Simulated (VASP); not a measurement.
# Shielding tensors and field gradients of AlHO2 (Bohmite), part 2 of 3

What are the shielding tensors of AlHO2 (Bohmite)? The cell has space group Cmc2_1. The start is a cell from a database of measured crystal structures.

VASP 6.6.1, plane waves and PAW; the level of theory is named at each step.

So far. Step 2 (Ground state): The cell has a gap of 5.29 eV on this mesh. Forces of up to 3.9 eV/Å remain in these settings, which points to faulty coordinates in the entry.

### Step 3. Shielding tensors

This step: chemical shifts by linear response (GIPAW), LDA; plane waves and PAW (Al, O, H) (VASP 6.6.1).

LCHIMAG computes the induced currents by linear response. It needs tightly converged orbitals and a cutoff well above the default; LEFG adds the field gradients at no cost.

Input file INCAR:

```
SYSTEM = AlHO2
PREC = Accurate
ENCUT = 560
EDIFF = 1E-09
NELM = 100
ISMEAR = 0
SIGMA = 0.01
LREAL = .FALSE.
ALGO = Normal
GGA = CA
NBANDS = 24
LWAVE = .FALSE.
LCHARG = .FALSE.
KPAR = 4
LCHIMAG = .TRUE.
LEFG = .TRUE.
DQ = 0.001
ICHIBARE = 1
LNMR_SYM_RED = .TRUE.
```

Input file POSCAR:

```
AlHO2
1.0
    1.4380000000     -6.1200000000      0.0000000000
    1.4380000000      6.1200000000      0.0000000000
    0.0000000000      0.0000000000      3.7090000000
Al O H
2 4 2
Direct
    0.6834000000      0.3166000000      0.7500000000
    0.3166000000      0.6834000000      0.2500000000
    0.0818000000      0.9182000000      0.7344000000
    0.9182000000      0.0818000000      0.2344000000
    0.2901000000      0.7099000000      0.7313000000
    0.7099000000      0.2901000000      0.2313000000
    0.0202000000      0.9798000000      0.8804000000
    0.9798000000      0.0202000000      0.3804000000
```

Input file KPOINTS:

```
Automatic mesh
0
Gamma
8 8 6
0 0 0
```

The projector-augmented-wave data sets are Al, O and H (PBE family, release 64).

Run with:

```sh
$ mpirun -np 4 vasp_std
```

The program printed:

```text
[banner, memory and clock lines left out]
running    4 mpi-ranks, on    1 nodes
 distrk:  each k-point on    1 cores,    4 groups
 distr:  one band on    1 cores,    1 groups

 POSCAR found type information on POSCAR AlO H
 POSCAR found :  3 types and       8 ions
 [... a notice as in an earlier step ...]

 LDA part: xc-table for (Slater(with rela. corr.)+CA(PZ))
 , standard interpolation
 POSCAR, INCAR and KPOINTS ok, starting setup
 FFT: planning ... GRIDC
 FFT: planning ... GRID_SOFT
 FFT: planning ... GRID
 WAVECAR not read
 entering main loop
       N       E                     dE             d eps       ncg     rms          rms(c)
DAV:   1     0.151060756937E+03    0.15106E+03   -0.17419E+04  4032   0.132E+03
DAV:   2    -0.534550743660E+02   -0.20452E+03   -0.19597E+03  5392   0.283E+02
DAV:   3    -0.626608260037E+02   -0.92058E+01   -0.91724E+01  5376   0.612E+01
DAV:   4    -0.627390050919E+02   -0.78179E-01   -0.78167E-01  4640   0.651E+00
DAV:   5    -0.627400592771E+02   -0.10542E-02   -0.10541E-02  5376   0.752E-01    0.139E+01
DAV:   6    -0.572453226934E+02    0.54947E+01   -0.17290E+01  5216   0.270E+01    0.469E+00
DAV:   7    -0.570862897756E+02    0.15903E+00   -0.60008E-01  5176   0.515E+00    0.278E+00
DAV:   8    -0.569826737020E+02    0.10362E+00   -0.10464E-01  5304   0.325E+00    0.573E-01
DAV:   9    -0.569765730682E+02    0.61006E-02   -0.20948E-02  5296   0.128E+00    0.216E-01
DAV:  10    -0.569766538122E+02   -0.80744E-04   -0.24382E-03  4648   0.358E-01    0.104E-01
DAV:  11    -0.569765878832E+02    0.65929E-04   -0.64563E-04  5288   0.176E-01    0.311E-02
DAV:  12    -0.569765780426E+02    0.98407E-05   -0.11355E-04  5056   0.997E-02    0.181E-02
DAV:  13    -0.569765740414E+02    0.40012E-05   -0.28842E-05  5272   0.450E-02    0.102E-02
DAV:  14    -0.569765725050E+02    0.15364E-05   -0.53900E-06  4888   0.182E-02    0.341E-03
DAV:  15    -0.569765725076E+02   -0.25889E-08   -0.51654E-07  4936   0.547E-03    0.181E-03
DAV:  16    -0.569765725136E+02   -0.60309E-08   -0.21400E-08  5280   0.147E-03    0.410E-04
DAV:  17    -0.569765725098E+02    0.38115E-08   -0.10837E-08  5072   0.134E-03    0.910E-05
DAV:  18    -0.569765725101E+02   -0.32037E-09   -0.36389E-09  4512   0.409E-04
ion   1
     0.0000000     0.0000000    -0.1435728     0.3266524     0.0000000     0.2748717
     0.0000349     0.0000000    -0.1435728     0.3266524     0.0000000     0.2748717
     0.0000480     0.0000000    -0.1435728     0.3266524     0.0000000     0.2748717
     0.0000661     0.0000000    -0.1435728     0.3266524     0.0000000     0.2748717
     0.0000910     0.0000000    -0.1435728     0.3266524     0.0000000     0.2748717

     0.0000000     0.0000000    -1.8394623     5.0346855     0.0000000     3.7533512
     0.0000349     0.0000000    -1.8394599     5.0346787     0.0000000     3.7533462
     0.0000480     0.0000000    -1.8394583     5.0346745     0.0000000     3.7533431
     0.0000661     0.0000000    -1.8394558     5.0346674     0.0000000     3.7533379
     0.0000910     0.0000000    -1.8394516     5.0346556     0.0000000     3.7533292

ion   2
     0.0000000     0.0000000     0.1435728     0.3266524     0.0000000     0.2748717
     0.0000349     0.0000000     0.1435728     0.3266524     0.0000000     0.2748717
     0.0000480     0.0000000     0.1435728     0.3266524     0.0000000     0.2748717
     0.0000661     0.0000000     0.1435728     0.3266524     0.0000000     0.2748717
     0.0000910     0.0000000     0.1435728     0.3266524     0.0000000     0.2748717

     0.0000000     0.0000000     1.8394623     5.0346855     0.0000000     3.7533512
     0.0000349     0.0000000     1.8394599     5.0346787     0.0000000     3.7533462
     0.0000480     0.0000000     1.8394583     5.0346745     0.0000000     3.7533431
     0.0000661     0.0000000     1.8394558     5.0346674     0.0000000     3.7533379
     0.0000910     0.0000000     1.8394516     5.0346556     0.0000000     3.7533292

ion   3
     0.0000000     0.0000000   -14.1750715     7.7009450     0.0000000     6.5991280
     0.0000293     0.0000000   -14.1750713     7.7009450     0.0000000     6.5991280
     0.0000403     0.0000000   -14.1750712     7.7009449     0.0000000     6.5991279
     0.0000555     0.0000000   -14.1750710     7.7009448     0.0000000     6.5991278
     0.0000765     0.0000000   -14.1750706     7.7009446     0.0000000     6.5991276

     0.0000000     0.0000000   -51.2566608    25.6272443     0.0000000    25.4427438
     0.0000293     0.0000000   -51.2566467    25.6272375     0.0000000    25.4427367
     0.0000403     0.0000000   -51.2566373    25.6272330     0.0000000    25.4427319
     0.0000555     0.0000000   -51.2566212    25.6272252     0.0000000    25.4427237
     0.0000765     0.0000000   -51.2565942    25.6272122     0.0000000    25.4427100

ion   4
     0.0000000     0.0000000    14.1750715     7.7009450     0.0000000     6.5991280
     0.0000293     0.0000000    14.1750713     7.7009450     0.0000000     6.5991280
     0.0000403     0.0000000    14.1750712     7.7009449     0.0000000     6.5991279
     0.0000555     0.0000000    14.1750710     7.7009448     0.0000000     6.5991278
     0.0000765     0.0000000    14.1750706     7.7009446     0.0000000     6.5991276

     0.0000000     0.0000000    51.2566608    25.6272443     0.0000000    25.4427438
     0.0000293     0.0000000    51.2566467    25.6272375     0.0000000    25.4427367
     0.0000403     0.0000000    51.2566373    25.6272330     0.0000000    25.4427319
     0.0000555     0.0000000    51.2566212    25.6272252     0.0000000    25.4427237
     0.0000765     0.0000000    51.2565942    25.6272122     0.0000000    25.4427100

ion   5
     0.0000000     0.0000000     0.3027395    -3.1670669     0.0000000    -0.7654663
     0.0000293     0.0000000     0.3027395    -3.1670669     0.0000000    -0.7654663
     0.0000403     0.0000000     0.3027395    -3.1670668     0.0000000    -0.7654662
     0.0000555     0.0000000     0.3027395    -3.1670668     0.0000000    -0.7654662
     0.0000765     0.0000000     0.3027395    -3.1670667     0.0000000    -0.7654662

     0.0000000     0.0000000     0.2675098   -12.6167600     0.0000000    -2.5973620
     0.0000293     0.0000000     0.2675098   -12.6167564     0.0000000    -2.5973613
     0.0000403     0.0000000     0.2675098   -12.6167540     0.0000000    -2.5973608
     0.0000555     0.0000000     0.2675098   -12.6167499     0.0000000    -2.5973601
     0.0000765     0.0000000     0.2675099   -12.6167431     0.0000000    -2.5973587

ion   6
     0.0000000     0.0000000    -0.3027395    -3.1670669     0.0000000    -0.7654663
     0.0000293     0.0000000    -0.3027395    -3.1670669     0.0000000    -0.7654663
[...]
N       E                     dE             d eps       ncg     rms
RMM:   1    -0.106662266786E+03   -0.10666E+03   -0.14073E+02  7205   0.534E+01
RMM:   2    -0.108887766761E+03   -0.22255E+01   -0.41225E+00  7996   0.834E+00
RMM:   3    -0.109024596295E+03   -0.13683E+00   -0.13074E-01  8012   0.134E+00
RMM:   4    -0.109030184150E+03   -0.55879E-02   -0.10814E-02  8023   0.314E-01
RMM:   5    -0.109030762878E+03   -0.57873E-03   -0.75652E-04  8041   0.769E-02
RMM:   6    -0.109030803443E+03   -0.40565E-04   -0.95239E-05  8047   0.215E-02
RMM:   7    -0.109030807503E+03   -0.40599E-05   -0.56225E-06  8023   0.550E-03
RMM:   8    -0.109030807826E+03   -0.32336E-06   -0.72188E-07  7279   0.164E-03
RMM:   9    -0.109030807862E+03   -0.35750E-07   -0.51643E-08  5575   0.448E-04
RMM:  10    -0.109030807865E+03   -0.30935E-08   -0.70251E-09  4970   0.162E-04
RMM:  11    -0.109030807866E+03   -0.31125E-09   -0.43155E-10  4374   0.712E-05
BDIR= 3  IDIR= 1  IQ=  0
DAV:   1    -0.240661844828E+03   -0.24066E+03   -0.52039E-10  2840   0.204E-04
DAV:   2    -0.240661844828E+03    0.36096E-11   -0.59605E-11  2560   0.567E-05
       N       E                     dE             d eps       ncg     rms
RMM:   1    -0.106654135084E+03   -0.10665E+03   -0.14070E+02  7207   0.534E+01
RMM:   2    -0.108878134751E+03   -0.22240E+01   -0.41144E+00  7995   0.834E+00
RMM:   3    -0.109015731077E+03   -0.13760E+00   -0.13169E-01  8015   0.134E+00
RMM:   4    -0.109021393436E+03   -0.56624E-02   -0.11002E-02  8020   0.315E-01
RMM:   5    -0.109021979430E+03   -0.58599E-03   -0.76742E-04  8027   0.772E-02
RMM:   6    -0.109022020780E+03   -0.41350E-04   -0.96737E-05  8026   0.216E-02
RMM:   7    -0.109022024946E+03   -0.41657E-05   -0.58080E-06  7969   0.554E-03
RMM:   8    -0.109022025283E+03   -0.33669E-06   -0.74793E-07  7123   0.166E-03
RMM:   9    -0.109022025320E+03   -0.37576E-07   -0.54887E-08  5521   0.455E-04
RMM:  10    -0.109022025324E+03   -0.33209E-08   -0.74430E-09  4953   0.165E-04
RMM:  11    -0.109022025324E+03   -0.34566E-09   -0.49410E-10  4350   0.722E-05
BDIR= 3  IDIR= 1  IQ=  1
DAV:   1    -0.240643697234E+03   -0.24064E+03   -0.27130E-02  4336   0.959E-01
DAV:   2    -0.240643808119E+03   -0.11088E-03   -0.11088E-03  5072   0.199E-01
DAV:   3    -0.240643808724E+03   -0.60507E-06   -0.60506E-06  4744   0.158E-02
DAV:   4    -0.240643808735E+03   -0.10446E-07   -0.10487E-07  5200   0.220E-03
DAV:   5    -0.240643808735E+03   -0.30442E-09   -0.25649E-09  4072   0.347E-04
       N       E                     dE             d eps       ncg     rms
RMM:   1    -0.106645246546E+03   -0.10665E+03   -0.14066E+02  7207   0.534E+01
RMM:   2    -0.108868975898E+03   -0.22237E+01   -0.41184E+00  7995   0.834E+00
RMM:   3    -0.109006278119E+03   -0.13730E+00   -0.13173E-01  8015   0.134E+00
RMM:   4    -0.109011901961E+03   -0.56238E-02   -0.10817E-02  8022   0.314E-01
RMM:   5    -0.109012487655E+03   -0.58569E-03   -0.77123E-04  8042   0.773E-02
RMM:   6    -0.109012529240E+03   -0.41585E-04   -0.97328E-05  8047   0.217E-02
RMM:   7    -0.109012533430E+03   -0.41908E-05   -0.58476E-06  8023   0.557E-03
RMM:   8    -0.109012533770E+03   -0.33960E-06   -0.76038E-07  7279   0.167E-03
RMM:   9    -0.109012533807E+03   -0.37220E-07   -0.54411E-08  5571   0.453E-04
RMM:  10    -0.109012533811E+03   -0.32782E-08   -0.72645E-09  4982   0.164E-04
RMM:  11    -0.109012533811E+03   -0.34670E-09   -0.49743E-10  4384   0.724E-05
BDIR= 3  IDIR= 2  IQ= -1
DAV:   1    -0.240660471125E+03   -0.24066E+03   -0.25892E-02  4568   0.947E-01
DAV:   2    -0.240660602490E+03   -0.13136E-03   -0.13136E-03  5160   0.224E-01
DAV:   3    -0.240660603184E+03   -0.69459E-06   -0.69454E-06  4744   0.175E-02
DAV:   4    -0.240660603196E+03   -0.12113E-07   -0.12156E-07  5200   0.242E-03
DAV:   5    -0.240660603197E+03   -0.32827E-09   -0.29366E-09  4192   0.377E-04
       N       E                     dE             d eps       ncg     rms
RMM:   1    -0.106676083655E+03   -0.10668E+03   -0.14288E+02  7046   0.531E+01
RMM:   2    -0.108885517881E+03   -0.22094E+01   -0.41227E+00  7643   0.780E+00
RMM:   3    -0.109041237218E+03   -0.15572E+00   -0.16433E-01  7635   0.132E+00
RMM:   4    -0.109048651702E+03   -0.74145E-02   -0.16375E-02  7645   0.317E-01
RMM:   5    -0.109049257382E+03   -0.60568E-03   -0.84929E-04  7657   0.759E-02
RMM:   6    -0.109049300437E+03   -0.43055E-04   -0.90636E-05  7663   0.211E-02
RMM:   7    -0.109049305163E+03   -0.47266E-05   -0.69809E-06  7548   0.566E-03
RMM:   8    -0.109049305574E+03   -0.41068E-06   -0.96172E-07  6546   0.170E-03
RMM:   9    -0.109049305618E+03   -0.44096E-07   -0.62821E-08  4983   0.466E-04
RMM:  10    -0.109049305622E+03   -0.38087E-08   -0.87126E-09  4399   0.168E-04
RMM:  11    -0.109049305622E+03   -0.44278E-09   -0.62997E-10  3747   0.748E-05
BDIR= 3  IDIR= 2  IQ=  0
DAV:   1    -0.240661844828E+03   -0.24066E+03   -0.52048E-10  2840   0.204E-04
DAV:   2    -0.240661844828E+03   -0.41979E-10   -0.61877E-11  2560   0.567E-05
       N       E                     dE             d eps       ncg     rms
RMM:   1    -0.106676356541E+03   -0.10668E+03   -0.14288E+02  7046   0.531E+01
RMM:   2    -0.108885600371E+03   -0.22092E+01   -0.41206E+00  7643   0.780E+00
RMM:   3    -0.109041137062E+03   -0.15554E+00   -0.16377E-01  7634   0.132E+00
RMM:   4    -0.109048500907E+03   -0.73638E-02   -0.16195E-02  7643   0.317E-01
RMM:   5    -0.109049104767E+03   -0.60386E-03   -0.84413E-04  7650   0.760E-02
RMM:   6    -0.109049147954E+03   -0.43188E-04   -0.90515E-05  7658   0.212E-02
RMM:   7    -0.109049152849E+03   -0.48948E-05   -0.74228E-06  7541   0.571E-03
RMM:   8    -0.109049153274E+03   -0.42484E-06   -0.10168E-06  6540   0.170E-03
RMM:   9    -0.109049153316E+03   -0.41861E-07   -0.56634E-08  4971   0.454E-04
RMM:  10    -0.109049153319E+03   -0.33361E-08   -0.71963E-09  4374   0.163E-04
RMM:  11    -0.109049153320E+03   -0.43514E-09   -0.63360E-10  3721   0.751E-05
BDIR= 3  IDIR= 2  IQ=  1
DAV:   1    -0.240662954653E+03   -0.24066E+03   -0.25892E-02  4568   0.947E-01
DAV:   2    -0.240663086022E+03   -0.13137E-03   -0.13137E-03  5168   0.224E-01
DAV:   3    -0.240663086717E+03   -0.69467E-06   -0.69468E-06  4736   0.175E-02
DAV:   4    -0.240663086729E+03   -0.12146E-07   -0.12143E-07  5200   0.242E-03
DAV:   5    -0.240663086729E+03   -0.33435E-09   -0.29286E-09  4152   0.377E-04
       N       E                     dE             d eps       ncg     rms
RMM:   1    -0.106675925838E+03   -0.10668E+03   -0.14287E+02  7046   0.531E+01
RMM:   2    -0.108884962843E+03   -0.22090E+01   -0.41186E+00  7643   0.780E+00
RMM:   3    -0.109040316568E+03   -0.15535E+00   -0.16322E-01  7634   0.132E+00
RMM:   4    -0.109047631474E+03   -0.73149E-02   -0.16026E-02  7643   0.316E-01
RMM:   5    -0.109048233540E+03   -0.60207E-03   -0.84682E-04  7656   0.759E-02
RMM:   6    -0.109048276271E+03   -0.42731E-04   -0.88255E-05  7663   0.212E-02
RMM:   7    -0.109048281210E+03   -0.49390E-05   -0.74987E-06  7551   0.574E-03
RMM:   8    -0.109048281641E+03   -0.43106E-06   -0.10500E-06  6548   0.171E-03
RMM:   9    -0.109048281682E+03   -0.40973E-07   -0.55225E-08  4981   0.451E-04
RMM:  10    -0.109048281685E+03   -0.32500E-08   -0.70309E-09  4390   0.162E-04
RMM:  11    -0.109048281686E+03   -0.41638E-09   -0.61116E-10  3731   0.746E-05
       N       E                     dE             d eps       ncg     rms
RLQ:   1    -0.137071418349E+01   -0.13707E+01   -0.21390E+00  6268   0.577E+00
RLQ:   2    -0.142106962910E+01   -0.50355E-01   -0.81775E-02  7513   0.104E+00
RLQ:   3    -0.142315447913E+01   -0.20849E-02   -0.27466E-03  7548   0.164E-01
RLQ:   4    -0.142325304457E+01   -0.98565E-04   -0.17414E-04  7579   0.356E-02
RLQ:   5    -0.142325967934E+01   -0.66348E-05   -0.11525E-05  7362   0.844E-03
RLQ:   6    -0.142326017198E+01   -0.49265E-06   -0.10274E-06  6546   0.222E-03
RLQ:   7    -0.142326021417E+01   -0.42185E-07   -0.73065E-08  5563   0.581E-04
RLQ:   8    -0.142326021770E+01   -0.35331E-08   -0.77373E-09  4576   0.183E-04
RLQ:   9    -0.142326021804E+01   -0.34271E-09   -0.53899E-10  3728   0.754E-05
```

The job ended after 13 min (4 MPI ranks of Intel Xeon 6975P-C (Granite Rapids), shared host; peak memory 3.2 GiB).

(Part 2 of 3 ends here.)

[Lines on the potential files, build, host, timing and source positions are cut from VASP's logs without a mark.]

[Logs are printed without paths, hosts, clocks, repeated set-up lines and the standing remarks that a program may print on its own settings, such as how far it seeks lower states.]

[Hosts, paths, dates, database ids (printed as entryN), source tags and the programs' standing remarks are cut or masked in the printed files.]
